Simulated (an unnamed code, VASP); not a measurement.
This is a calculation of MnHg for the unnamed code.

Contents of input.yaml:

```yaml
crystal:
  lattice:
    - [3.2208791255, 0.0, 0.0]
    - [0.0, 3.2208791255, 0.0]
    - [0.0, 0.0, 3.2453687782]
  atoms:
    - { symbol: Hg, position: [0.0, 0.0, 0.0] }
    - { symbol: Mn, position: [0.5, 0.5, 0.5], spin: 4.0 }
hamiltonian:
  xc: pbe
  pseudopotentials: { kind: paw }
magnetization:
  spin_polarized: true
kpoints:
  mp_grid: { grid: [8, 8, 8] }
scf:
  occupations: { method: fermi_dirac, width: 0.05 }
output:
  forces: true
  stress: true
  eigenvalues: true
```

Potentials or basis: unnamed-code PAW.

The run is started by

```console
$ dft run input.yaml --threads 2 --pin off --max-ram 5120MiB --backend cpu --events-out ev --progress --plain --runs-dir out
```

Task: Translate it to VASP 6.6.1. Potentials there: VASP PAW PBE potentials, release 64 (Hg, Mn_pv).

Result: As run (the cutoff follows the program's own potentials):

INCAR

```
SYSTEM = MnHg
  PREC = Accurate
  ENCUT = 520
  EDIFF = 1E-7
  ISMEAR = -1
  SIGMA = 0.05
  LREAL = .FALSE.
  LASPH = .TRUE.
  NELM = 120
  ALGO = Normal
  ISIF = 2
  LWAVE = .FALSE.
  LCHARG = .FALSE.
  ISPIN = 2
  MAGMOM = 0 4
  LORBIT = 11
  LMAXMIX = 4
  GGA = PE
  NBANDS = 24
```

File KPOINTS:

```
Automatic mesh
0
G
  8 8 8
  0 0 0
```

POSCAR

```
MnHg
1.0
    3.2208791255      0.0000000000      0.0000000000
    0.0000000000      3.2208791255      0.0000000000
    0.0000000000      0.0000000000      3.2453687782
Hg Mn
1 1
Direct
    0.0000000000      0.0000000000      0.0000000000
    0.5000000000      0.5000000000      0.5000000000
```

Potentials or basis: VASP PAW PBE potentials, release 64 (Hg, Mn_pv).

Command:

```sh
$ cat potpaw_PBE.64/Hg/POTCAR potpaw_PBE.64/Mn_pv/POTCAR > POTCAR
$ mpirun -np 1 vasp_std > vasp.out
```

Both were run:

|  | VASP | unnamed code | unnamed code less VASP |
| --- | --- | --- | --- |
| gap on the k mesh at the Fermi level (eV) | none | none | - |
| pressure (GPa) | 8.3 | 7.5 | -0.81 |
| largest component of the traceless stress (GPa) | 0.10 | 0.10 | +0.001 |
| net moment per atom (μB) | 1.85 | 1.84 | -0.008 |
| size of the moment on the site where the two differ most (μB) | 0.06 | 0.02 | -0.040 |

Site moments also hang on the region over which each program counts them. A gap of «none» marks a metal or a gap that the smearing closes. The two sets of potentials don't hold the same shells in valence.

The runs have no spin-orbit coupling, so splittings on Hg are missing.

Time and hardware:

|  | unnamed code | VASP |
| --- | --- | --- |
| wall time | 4.8 s | not given |
| run on | 2 threads | 1 core |
| processor | Arm Neoverse V1 | Intel Xeon Platinum 8488C (Sapphire Rapids) |
| launch command | `dft run input.yaml --threads 2 --pin off --max-ram 5120MiB --backend cpu --events-out ev --progress --plain --runs-dir out` | `mpirun -np 1 vasp_std > vasp.out` |

Each run was timed once on a shared host, so it is rough. A time includes anything else that the run computed. The unnamed code was a development build. These times show the scale of the cost.
